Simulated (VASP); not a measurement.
# Th2N3: X-ray absorption with a core hole, part 2 of 3

Wanted: the near-edge structure of Th2N3. The cell has space group P-3m1. The start is a cell from a database of measured crystal structures.

VASP 6.6.1, plane waves and PAW; the level of theory is named at each step.

Still holding for the runs below: The k-mesh is coarse for a metal.

So far: The starting structure; Supercell without a hole.

## Step 3: K edge, Wyckoff site N d, full hole, excited electron kept

This step: supercell core-hole method, LDA, full hole, excited electron kept; plane waves and PAW (N, Th, N) (VASP 6.6.1).

One core electron of the first atom, a species of its own in POSCAR, is moved to the lowest empty state, so the cell stays neutral. NBANDS covers the range above the edge.

Contents of INCAR:

```
SYSTEM = Th2N3
PREC = Accurate
ENCUT = 400
EDIFF = 1E-06
NELM = 100
ISMEAR = 0
SIGMA = 0.05
LREAL = .FALSE.
ALGO = Normal
GGA = CA
NBANDS = 264
LASPH = .TRUE.
LWAVE = .FALSE.
LCHARG = .FALSE.
KPAR = 2
ICORELEVEL = 2
CLNT = 1
CLN = 1
CLL = 0
CLZ = 1
CH_LSPEC = .TRUE.
CH_NEDOS = 1500
CH_SIGMA = 0.5
```

Contents of POSCAR:

```
Th2N3
1.0
    7.7710000000      0.0000000000      0.0000000000
   -3.8855000000      6.7298834128      0.0000000000
    0.0000000000      0.0000000000      6.1846000000
N Th N
1 8 11
Direct
    0.3333333334      0.1666666666      0.3502700000
    0.3333333334      0.1666666666      0.7583200000
    0.3333333333      0.6666666666      0.7583200000
    0.8333333334      0.1666666666      0.7583200000
    0.8333333334      0.6666666666      0.7583200000
    0.1666666666      0.3333333334      0.2416800000
    0.1666666666      0.8333333334      0.2416800000
    0.6666666667      0.3333333334      0.2416800000
    0.6666666666      0.8333333334      0.2416800000
    0.3333333333      0.6666666666      0.3502700000
    0.8333333334      0.1666666666      0.3502700000
    0.8333333334      0.6666666666      0.3502700000
    0.1666666666      0.3333333334      0.6497300000
    0.1666666666      0.8333333334      0.6497300000
    0.6666666667      0.3333333334      0.6497300000
    0.6666666666      0.8333333334      0.6497300000
    0.0000000000      0.0000000000      0.0000000000
    0.0000000000      0.5000000000      0.0000000000
    0.5000000000      0.0000000000      0.0000000000
    0.5000000000      0.5000000000      0.0000000000
```

Contents of KPOINTS:

```
Automatic mesh
0
Gamma
3 3 3
0 0 0
```

Potentials, in the order of the species: N, Th and N (PBE family, release 64).

Command:

```bash
$ mpirun -np 8 vasp_std
```

What it wrote:

```text
[banner, memory and clock lines left out]
running    8 mpi-ranks, on    1 nodes
 distrk:  each k-point on    4 cores,    2 groups
 distr:  one band on    1 cores,    4 groups

 POSCAR found type information on POSCAR N ThN
 POSCAR found :  3 types and      20 ions
|                                                                             |
|           W    W    AA    RRRRR   N    N  II  N    N   GGGG   !!!           |
|           W    W   A  A   R    R  NN   N  II  NN   N  G    G  !!!           |
|           W    W  A    A  R    R  N N  N  II  N N  N  G       !!!           |
|           W WW W  AAAAAA  RRRRR   N  N N  II  N  N N  G  GGG   !            |
|           WW  WW  A    A  R   R   N   NN  II  N   NN  G    G                |
|           W    W  A    A  R    R  N    N  II  N    N   GGGG   !!!           |
|                                                                             |
|     For optimal performance we recommend to set                             |
|       NCORE = 2 up to number-of-cores-per-socket                            |
|     NCORE specifies how many cores store one orbital (NPAR=cpu/NCORE).      |
|     This setting can greatly improve the performance of VASP for DFT.       |
|     The default, NCORE=1 might be grossly inefficient on modern             |
|     multi-core architectures or massively parallel machines. Do your        |
|     Unfortunately you need to use the default for GW and RPA                |
|     calculations (for HF NCORE is supported but not extensively tested      |
|     yet).                                                                   |
|                                                                             |

 [... a notice as in an earlier step ...]

 [... a notice as in an earlier step ...]

 LDA part: xc-table for (Slater(with rela. corr.)+CA(PZ))
 , standard interpolation
 POSCAR, INCAR and KPOINTS ok, starting setup
 FFT: planning ... GRIDC
 FFT: planning ... GRID_SOFT
 FFT: planning ... GRID
 WAVECAR not read
 entering main loop
       N       E                     dE             d eps       ncg     rms          rms(c)
DAV:   1     0.108956185704E+04    0.10896E+04   -0.44152E+04  3696   0.471E+02
DAV:   2    -0.193291506704E+03   -0.12829E+04   -0.11120E+04  3720   0.165E+02
DAV:   3    -0.345082359625E+03   -0.15179E+03   -0.14317E+03  4320   0.611E+01
DAV:   4    -0.356700962276E+03   -0.11619E+02   -0.11357E+02  5136   0.120E+01
DAV:   5    -0.356915522808E+03   -0.21456E+00   -0.21421E+00  4824   0.212E+00    0.106E+02
DAV:   6    -0.303859958852E+03    0.53056E+02   -0.30604E+01  5304   0.207E+01    0.830E+01
DAV:   7    -0.303787933491E+03    0.72025E-01   -0.24996E+01  4016   0.788E+00    0.693E+01
DAV:   8    -0.305662554634E+03   -0.18746E+01   -0.10465E+01  4416   0.545E+00    0.116E+01
DAV:   9    -0.303532610341E+03    0.21299E+01   -0.73030E+00  4344   0.430E+00    0.694E+00
DAV:  10    -0.303008297498E+03    0.52431E+00   -0.74277E-01  4088   0.178E+00    0.271E+00
DAV:  11    -0.302997775158E+03    0.10522E-01   -0.17947E-01  4360   0.584E-01    0.159E+00
DAV:  12    -0.302990479273E+03    0.72959E-02   -0.39280E-02  4592   0.316E-01    0.926E-01
DAV:  13    -0.302985985450E+03    0.44938E-02   -0.17058E-02  4424   0.193E-01    0.227E-01
DAV:  14    -0.302985835542E+03    0.14991E-03   -0.27446E-03  4432   0.759E-02    0.180E-01
DAV:  15    -0.302985677586E+03    0.15796E-03   -0.58324E-04  4400   0.362E-02    0.817E-02
DAV:  16    -0.302985674013E+03    0.35729E-05   -0.86846E-05  4528   0.144E-02    0.656E-02
DAV:  17    -0.302985672950E+03    0.10629E-05   -0.16621E-05  4552   0.696E-03    0.146E-02
DAV:  18    -0.302985672750E+03    0.19961E-06   -0.22528E-06  3960   0.227E-03
   1 F= -.30298567E+03 E0= -.30297397E+03  d E =-.234141E-01
 Starting Core_Hole_Spec
 Ending Core_Hole_Spec
```

The job ended after 2.4 min (8 MPI ranks of AMD EPYC 7R13 (Zen 3), shared host; peak memory 1.8 GiB; 18 min of CPU time).

OUTCAR, selected parts (step 3):

```text
 Found      7 irreducible k-points:

   k-points           NKPTS =      7   k-points in BZ     NKDIM =      7   number of bands    NBANDS=    264

   NELECT =     157.0000    total number of electrons

 the core state eigenenergies are
   1-  1s   -425.0972
   2-  1s-109980.0819  2s -20377.8738  2p -17039.4713  3s  -5096.4108  3p  -4164.9924
       3d  -3332.7206  4s  -1270.3912  4p   -966.0261  4d   -651.3669  4f   -314.4708
       5s   -267.9602  5p   -175.2840  5d    -75.7305
   3-  1s-109979.9323  2s -20377.7235  2p -17039.3210  3s  -5096.2616  3p  -4164.8432
       3d  -3332.5712  4s  -1270.2415  4p   -965.8762  4d   -651.2170  4f   -314.3210
       5s   -267.8095  5p   -175.1330  5d    -75.5786
   4-  1s-109979.9323  2s -20377.7235  2p -17039.3210  3s  -5096.2616  3p  -4164.8432
       3d  -3332.5712  4s  -1270.2415  4p   -965.8762  4d   -651.2170  4f   -314.3210
       5s   -267.8095  5p   -175.1330  5d    -75.5786
   5-  1s-109979.9323  2s -20377.7235  2p -17039.3210  3s  -5096.2616  3p  -4164.8432
       3d  -3332.5712  4s  -1270.2415  4p   -965.8762  4d   -651.2170  4f   -314.3210
       5s   -267.8095  5p   -175.1330  5d    -75.5786
   6-  1s-109980.2321  2s -20378.0272  2p -17039.6245  3s  -5096.5637  3p  -4165.1451
       3d  -3332.8737  4s  -1270.5386  4p   -966.1727  4d   -651.5132  4f   -314.6174
       5s   -268.0987  5p   -175.4199  5d    -75.8615
   7-  1s-109980.2321  2s -20378.0272  2p -17039.6245  3s  -5096.5637  3p  -4165.1451
       3d  -3332.8737  4s  -1270.5386  4p   -966.1727  4d   -651.5132  4f   -314.6174
       5s   -268.0987  5p   -175.4199  5d    -75.8615
   8-  1s-109980.2321  2s -20378.0272  2p -17039.6245  3s  -5096.5637  3p  -4165.1451
       3d  -3332.8737  4s  -1270.5386  4p   -966.1727  4d   -651.5132  4f   -314.6174
       5s   -268.0987  5p   -175.4199  5d    -75.8615
   9-  1s-109979.9219  2s -20377.7147  2p -17039.3121  3s  -5096.2546  3p  -4164.8362
       3d  -3332.5641  4s  -1270.2358  4p   -965.8707  4d   -651.2115  4f   -314.3156
       5s   -267.8063  5p   -175.1301  5d    -75.5763
  10-  1s   -368.9551
  11-  1s   -368.9551
  12-  1s   -368.9551
  13-  1s   -368.8876
  14-  1s   -368.8876
  15-  1s   -368.8876
  16-  1s   -368.9283
  17-  1s   -369.1739
  18-  1s   -369.1964
  19-  1s   -369.1739
  20-  1s   -369.1739

 E-fermi :   5.7880

 k-point     1 :       0.0000    0.0000    0.0000
  band No.  band energies     occupation
    ...
     76       5.4490      2.00000
     77       5.5892      2.00000
     78       5.5892      2.00000
     79       5.6500      1.99990
     80       5.6866      1.99584
     81       8.0389      0.00000
     82       8.0744      0.00000
     83       8.0744      0.00000
     84       8.5500      0.00000
     85       8.7790      0.00000
    ...

 k-point     2 :       0.3333    0.0000    0.0000
  band No.  band energies     occupation
    ...
     76       5.4541      2.00000
     77       5.4747      2.00000
     78       5.5421      2.00000
     79       5.6631      1.99959
     80       5.7411      1.81458
     81       8.2622      0.00000
     82       8.3323      0.00000
     83       8.3741      0.00000
     84       8.6065      0.00000
     85       8.9446      0.00000
    ...

  Total      -16.3682878    -16.3682878    -22.8521571      0.0000000      0.0000000      0.0000000
  in kB      -81.0807525    -81.0807525   -113.1987726      0.0000000      0.0000000      0.0000000
  external PRESSURE =     -91.7867592 kB  Pullay stress =       0.0000000 kB

 POSITION                                       TOTAL-FORCE (eV/Angst)
 -----------------------------------------------------------------------------------
      1.94275      1.12165      2.16628         0.000000      0.000000      0.316210
      1.94275      1.12165      4.68991         0.000000     -0.000000     -0.613195
     -0.00000      4.48659      4.68991        -0.042671     -0.024636     -0.853914
      5.82825      1.12165      4.68991         0.000000      0.049272     -0.853914
      3.88550      4.48659      4.68991         0.042671     -0.024636     -0.853914
     -0.00000      2.24329      1.49469        -0.522420      0.301620      0.612452
     -1.94275      5.60824      1.49469        -0.000000     -0.603239      0.612452
      3.88550      2.24329      1.49469         0.522420      0.301620      0.612452
      1.94275      5.60824      1.49469         0.000000      0.000000      0.839513
     -0.00000      4.48659      2.16628        -0.136530     -0.078826      0.208437
      5.82825      1.12165      2.16628         0.000000      0.157651      0.208437
      3.88550      4.48659      2.16628         0.136530     -0.078826      0.208437
     -0.00000      2.24329      4.01832         0.224343     -0.129525     -0.405932
     -1.94275      5.60824      4.01832        -0.000000      0.259050     -0.405932
      3.88550      2.24329      4.01832        -0.224343     -0.129525     -0.405932
      1.94275      5.60824      4.01832         0.000000     -0.000000     -0.219099
      0.00000      0.00000      0.00000         0.304747      0.175946      0.226450
     -1.94275      3.36494      0.00000         0.000000      0.000000      0.314090
      3.88550      0.00000      0.00000        -0.304747      0.175946      0.226450
      1.94275      3.36494      0.00000         0.000000     -0.351891      0.226450
 -----------------------------------------------------------------------------------
    total drift:                                0.000009     -0.000005     -0.000390

  FREE ENERGIE OF THE ION-ELECTRON SYSTEM (eV)
  ---------------------------------------------------
  free  energy   TOTEN  =      -302.9856727503 eV

  energy  without entropy=     -302.9622586106  energy(sigma->0) =     -302.97396568

[... 8 parts as in an earlier step ...]

[... 4 further parts left out ...]
```

This run has no spin polarisation.

This step gave:

- free energy (TOTEN): -302.9857 eV
- energy at zero smearing: -302.9740 eV
- Fermi energy: 5.788 eV
- pressure: -9.179 GPa

The imaginary dielectric function times 10^5 has structure finer than the step of the table below, so its rows give means over 1 eV, whole bins alone (the curve runs from 387 to 432 eV). Peaks (eV: height): xx 395.8: 21.0, 400.2: 42.1, 414.0: 11.1; zz 393.5: 18.4, 395.8: 27.1, 399.0: 22.3, 405.9: 15.0, 416.6: 10.3.

Smoothed further by a Gaussian, to a width of roughly 1 to 1.2 eV in all; heights scale with one over the cell volume; the energy axis is the program's own, and the fall at its high end is where NBANDS ends. The imaginary dielectric function times 10^5 by photon energy; means over each step:

```csv
photon energy (eV),xx,zz
388,7.3e-5,5.3e-5
389,0.0520,0.0308
390,1.43,0.667
391,2.20,0.796
392,0.945,1.17
393,6.99,12.0
394,9.70,16.0
395,14.1,19.9
396,20.0,26.3
397,15.7,20.7
398,12.1,17.5
399,15.1,21.5
400,37.8,20.4
401,24.7,14.5
402,14.5,8.53
403,10.7,8.62
404,10.4,8.35
405,6.59,9.16
406,9.54,14.0
407,8.33,8.36
408,7.46,7.58
409,7.65,9.01
410,7.91,5.89
411,8.99,4.99
412,8.07,5.23
413,8.24,3.88
414,10.7,7.48
415,7.88,9.46
416,5.18,8.50
417,5.40,9.43
418,3.00,4.98
419,0.562,0.885
420,0.0197,0.0329
421,5.2e-5,1.1e-4
```

The smoothed xx curve reaches a tenth of its top at about 393 eV.

(Part 2 of 3 ends here.)

[Lines on the potential files, build, host, timing and source positions are cut from VASP's logs without a mark.]

[Logs are printed without paths, hosts, clocks, repeated set-up lines and the standing remarks that a program may print on its own settings, such as how far it seeks lower states.]

[Hosts, paths, dates, database ids (printed as entryN), source tags and the programs' standing remarks are cut or masked in the printed files.]
